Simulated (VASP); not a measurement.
# SbAs (R-3m) in VASP: a series of runs, part 2 of 2

VASP 6.6.1. The steps go on from the part before.

### Step 4. Single point, r2SCAN (As -> N, Sb -> Bi on all its sites, cell and atoms relaxed)

Input file POSCAR:

```
BiN
1.0
    1.8073650143      1.0434826775      2.9513530070
   -1.8073650143      1.0434826775      2.9513530070
    0.0000000000     -2.0869653550      2.9513530070
Bi N
1 1
Direct
    0.5000000000      0.5000000000      0.5000000000
    0.0000000000      0.0000000000      0.0000000000
```

Input file INCAR.step1:

```
SYSTEM = BiN
ALGO = Normal
EDIFF = 1E-4
ENCUT = 520
GGA = PE
ISMEAR = 0
LASPH = .TRUE.
LCHARG = .FALSE.
LREAL = .FALSE.
LWAVE = .TRUE.
NBANDS = 17
NELM = 100
PREC = Accurate
SIGMA = 0.02
```

Input file INCAR.step2:

```
SYSTEM = BiN
ALGO = Normal
EDIFF = 1E-6
ENCUT = 520
ISIF = 2
ISMEAR = 0
ISTART = 1
LASPH = .TRUE.
LCHARG = .FALSE.
LMIXTAU = .TRUE.
LREAL = .FALSE.
LWAVE = .FALSE.
METAGGA = R2SCAN
NBANDS = 17
NELM = 100
PREC = Accurate
SIGMA = 0.02
```

Input file KPOINTS:

```
k-points
0
G
  12 12 12
  0 0 0
```

Potentials or basis: VASP PAW PBE potentials, release 64 (Bi_d, N).

Launch:

```sh
cat potpaw_PBE.64/Bi_d/POTCAR potpaw_PBE.64/N/POTCAR > POTCAR
cp INCAR.step1 INCAR
mpirun -np 1 vasp_std > vasp.out
cp INCAR.step2 INCAR
mpirun -np 1 vasp_std > vasp.out
```

OUTCAR:

```text
SYSTEM = BiN
   EDIFF = 1E-6
   ENCUT = 520
   ISIF = 2
   ISMEAR = 0
   ISTART = 1
   LASPH = .TRUE.
   LREAL = .FALSE.
   METAGGA = R2SCAN
   NELM = 100
   PREC = Accurate

 ion  position               nearest neighbor table
   1  0.500  0.500  0.500-   2 2.56   2 2.56   2 2.56   2 2.56   2 2.56   2 2.56
   2  0.000  0.000  0.000-   1 2.56   1 2.56   1 2.56   1 2.56   1 2.56   1 2.56

  LATTYP: Found a trigonal (rhomboedric) cell.
 ALAT       =     3.6146796490
 COS(alpha) =     0.4999860624

  Lattice vectors:

 A1 = (   1.8073650143,   1.0434826775,   2.9513530070)
 A2 = (  -1.8073650143,   1.0434826775,   2.9513530070)
 A3 = (   0.0000000000,  -2.0869653550,   2.9513530070)

Analysis of symmetry for initial positions (statically):
=====================================================================
 Subroutine PRICEL returns:
 Original cell was already a primitive cell.

 Routine SETGRP: Setting up the symmetry group for a
 trigonal (rhombohedral) supercell.

 Subroutine GETGRP returns: Found 12 space group operations
 (whereof 12 operations were pure point group operations)
 out of a pool of 12 trial point group operations.

The static configuration has the point symmetry D_3d.

Analysis of symmetry for dynamics (positions and initial velocities):
=====================================================================
 Subroutine PRICEL returns:
 Original cell was already a primitive cell.

 Routine SETGRP: Setting up the symmetry group for a
 trigonal (rhombohedral) supercell.

 Subroutine GETGRP returns: Found 12 space group operations
 (whereof 12 operations were pure point group operations)
 out of a pool of 12 trial point group operations.

The dynamic configuration has the point symmetry D_3d.

 Subroutine INISYM returns: Found 12 space group operations
 (whereof 12 operations are pure point group operations),
 and found     1 'primitive' translations

[... 111 lines left out ...]
   IALGO  =     38    algorithm
   IMIX   =      4    mixing-type and parameters
     AMIX     =   0.40;   BMIX     =  1.00
     AMIX_MAG =   1.60;   BMIX_MAG =  1.00
  volume/ion in A,a.u.               =      16.70       112.69
  Fermi-wavevector in a.u.,A,eV,Ry     =   1.379909  2.607649 25.907503  1.904148
  Thomas-Fermi vector in A             =   2.504835
   LORBIT       =      0    0 simple, 1 ext, 2 COOP (PROOUT), +10 PAW based schemes
   METAGGA = R2SCAN    functional components
   LHFCALC =     F    Hartree Fock is set to
   AEXX    =    0.0000 exact exchange contribution
   IVDW    =     0    specifies the selected vdW correction
   LEPSILON=     F    determine dielectric tensor
   LRPA    =     F    only Hartree local field effects (RPA)
 non-spin polarized calculation
 Gauss-broadening in eV      SIGMA  =   0.02
  energy-cutoff  :      520.00
  volume of cell :       33.40
 maximum number of plane-waves:       934
   NGX = 13   NGY = 13   NGZ = 13

 number of electron      19.9999996 magnetization

 Free energy of the ion-electron system (eV)
  ---------------------------------------------------
  ext. energy  EPLUGINS =         0.00000000
  ---------------------------------------------------
  free energy    TOTEN  =       -66.06452899 eV

  energy without entropy =      -66.06452899  energy(sigma->0) =      -66.06452899

 E-fermi :   9.0142     XC(G=0): -12.0726

 val. band max:        8.9165545842   @ k =  -0.4167   0.0833  -0.0000
 cond. band min:       9.1334580767   @ k =  -0.4167   0.5000  -0.4167
 fundamental gap:      0.2169034925
 Fermi energy:         9.0141711192

 k-point     1 :       0.0000    0.0000    0.0000
  band No.  band energies     occupation
      1     -14.9627      2.00000
      2     -14.9627      2.00000
      3     -14.9627      2.00000
      4     -14.8714      2.00000
      5     -14.8714      2.00000
      6      -8.4163      2.00000
[... 457 lines left out ...]
      4     -14.8594      2.00000
      5     -14.8352      2.00000
      6      -6.3629      2.00000
[... 9 lines left out ...]
     16      23.5463      0.00000
     17      23.9509      0.00000

 [... further k-points ...]

------------------------ aborting loop because EDIFF is reached ----------------------------------------

  FORCE on cell =-STRESS in cart. coord.  units (eV):
  Direction    XX          YY          ZZ          XY          YZ          ZX
  --------------------------------------------------------------------------------------
  -------------------------------------------------------------------------------------
  Total        0.0487242      0.0487242      0.0493393      0.0000000      0.0000000      0.0000000
  in kB        2.3374989      2.3374989      2.3670103      0.0000000      0.0000000      0.0000000
  external PRESSURE =       2.3473360 kB  Pullay stress =       0.0000000 kB

 VOLUME and BASIS-vectors are now :
 -----------------------------------------------------------------------------
  energy-cutoff  :      520.00
  volume of cell :       33.40
      direct lattice vectors                 reciprocal lattice vectors
     1.807365014  1.043482677  2.951353007     0.276645833  0.159721546  0.112942550
    -1.807365014  1.043482677  2.951353007    -0.276645833  0.159721546  0.112942550
     0.000000000 -2.086965355  2.951353007     0.000000000 -0.319443092  0.112942550

 POSITION                                       TOTAL-FORCE (eV/Angst)
 -----------------------------------------------------------------------------------
      0.00000      0.00000      4.42703        -0.000000      0.000000      0.000000
      0.00000      0.00000      0.00000         0.000000     -0.000000     -0.000000
 -----------------------------------------------------------------------------------
    total drift:                               -0.000000     -0.000000      0.000000

  FREE ENERGIE OF THE ION-ELECTRON SYSTEM (eV)
  ---------------------------------------------------
  free  energy   TOTEN  =       -66.0645289852 eV

  energy  without entropy=      -66.0645289852  energy(sigma->0) =      -66.06452899
```

It took 5.6 min on 1 thread of Intel Xeon Platinum 8259CL at 2.50GHz (Skylake/Cascade Lake), shared host; peak memory 0.25 GiB.

What came out:

```yaml
Free_energy: -66.0645 eV
Pressure: 0.2 GPa
Band_gap_on_the_k_mesh: 0.22 eV, direct
```

Caveat: the PAW data sets were made with another functional, which shifts forces and pressure a little; spin-orbit coupling is left out, which as a rule narrows the gap of such compounds by several tenths of an eV. A k mesh can miss the band edges.

### Step 5. Single point, r2SCAN

Input file POSCAR:

```
SbAs
1.0
    2.0495840629      1.1833279104      3.3586547944
   -2.0495840629      1.1833279104      3.3586547944
    0.0000000000     -2.3666558209      3.3586547944
Sb As
1 1
Direct
    0.5000000000      0.5000000000      0.5000000000
    0.0000000000      0.0000000000      0.0000000000
```

Input file INCAR.step1:

```
  PREC = Accurate
  ENCUT = 520
  ISMEAR = 0
  SIGMA = 0.1
  LREAL = False
  LASPH = True
  NELM = 100
  NBANDS = 12
  GGA = PE
  ALGO = Normal
  EDIFF = 1E-4
  LWAVE = True
  LCHARG = False
```

Input file INCAR.step2:

```
  PREC = Accurate
  ENCUT = 520
  EDIFF = 1E-7
  ISMEAR = 0
  SIGMA = 0.1
  LREAL = False
  LASPH = True
  NELM = 100
  ALGO = Normal
  ISIF = 2
  LWAVE = False
  LCHARG = True
  METAGGA = R2SCAN
  LMIXTAU = True
  LELF = True
  LVHAR = True
  NBANDS = 12
  ISTART = 1
```

Input file KPOINTS:

```
Automatic mesh
0
Gamma
  12 12 12
```

Potentials or basis: VASP PAW PBE potentials, release 64 (Sb, As).

Launch:

```sh
cat potpaw_PBE.64/Sb/POTCAR potpaw_PBE.64/As/POTCAR > POTCAR
cp INCAR.step1 INCAR
mpirun -np 1 vasp_std > vasp.out
cp INCAR.step2 INCAR
mpirun -np 1 vasp_std > vasp.out
```

It took 3.5 min on 1 thread of Intel Xeon Platinum 8259CL at 2.50GHz (Skylake/Cascade Lake), shared host; peak memory 0.28 GiB.

The run converged. Its results:

```
Free energy            : -40.2533 eV
Pressure               : 0.0 GPa
Band gap on the k mesh : none (metal or under the smearing width)
```

Levels at points of the mesh, in eV from the Fermi level:
| k point | band 1 | band 2 | band 3 | band 4 | band 5 | band 6 | band 7 | band 8 | band 9 | band 10 |
| --- | --- | --- | --- | --- | --- | --- | --- | --- | --- | --- |
| (0.00, 0.00, 0.00) | -14.39 | -4.86 | -2.08 | -2.03 | -2.03 | 3.89 | 3.89 | 3.91 | 5.62 | 5.67 |
| (0.50, 0.00, 0.00) | -11.83 | -10.58 | -1.19 | -1.17 | -0.34 | -0.32 | -0.02 | 0.85 | 9.60 | 10.64 |
| (0.50, 0.50, 0.00) | -11.64 | -8.10 | -6.59 | -4.24 | -4.21 | 2.58 | 6.05 | 6.06 | 8.02 | 10.31 |
| (0.50, 0.50, 0.50) | -11.85 | -10.60 | -1.16 | -1.16 | -0.30 | -0.30 | 0.01 | 0.89 | 9.59 | 10.63 |

Caveat: the PAW data sets were made with another functional, which shifts forces and pressure a little. Spin-orbit coupling is left out, which matters for the levels of Sb.

### Step 6. Summary

| potentials or basis | cell | k mesh | smearing | gap on the mesh (eV) | pressure (GPa) |
| --- | --- | --- | --- | --- | --- |
| VASP PAW PBE potentials, release 64 (Sb, Bi_d) | As -> Bi on all its sites, cell and atoms relaxed | 6 × 6 × 6 | gaussian 0.1 eV | none | 3.7 |
| VASP PAW PBE potentials, release 64 (In_d, As) | Sb -> In on all its sites, cell and atoms relaxed | 12 × 12 × 12 | gaussian 0.1 eV | none | 0.0 |
| VASP PAW PBE potentials, release 64 (Bi_d, N) | As -> N, Sb -> Bi on all its sites, cell and atoms relaxed | 12 × 12 × 12 | gaussian 0.02 eV | 0.22 | 0.2 |
| VASP PAW PBE potentials, release 64 (Sb, As) | as given | 12 × 12 × 12 | gaussian 0.1 eV | none | 0.0 |

Alike in all rows: task single point; level r2SCAN; no spin polarisation; cutoff (eV) 520.

Caveats: the PAW data sets were made with another functional, which shifts forces and pressure a little; spin-orbit coupling is left out, which moves the levels of the heavy elements (some runs); spin-orbit coupling is left out, which as a rule narrows the gap of such compounds by several tenths of an eV (some runs).

Total energies depend on the potentials used, so only differences within one code and one set of settings carry meaning.
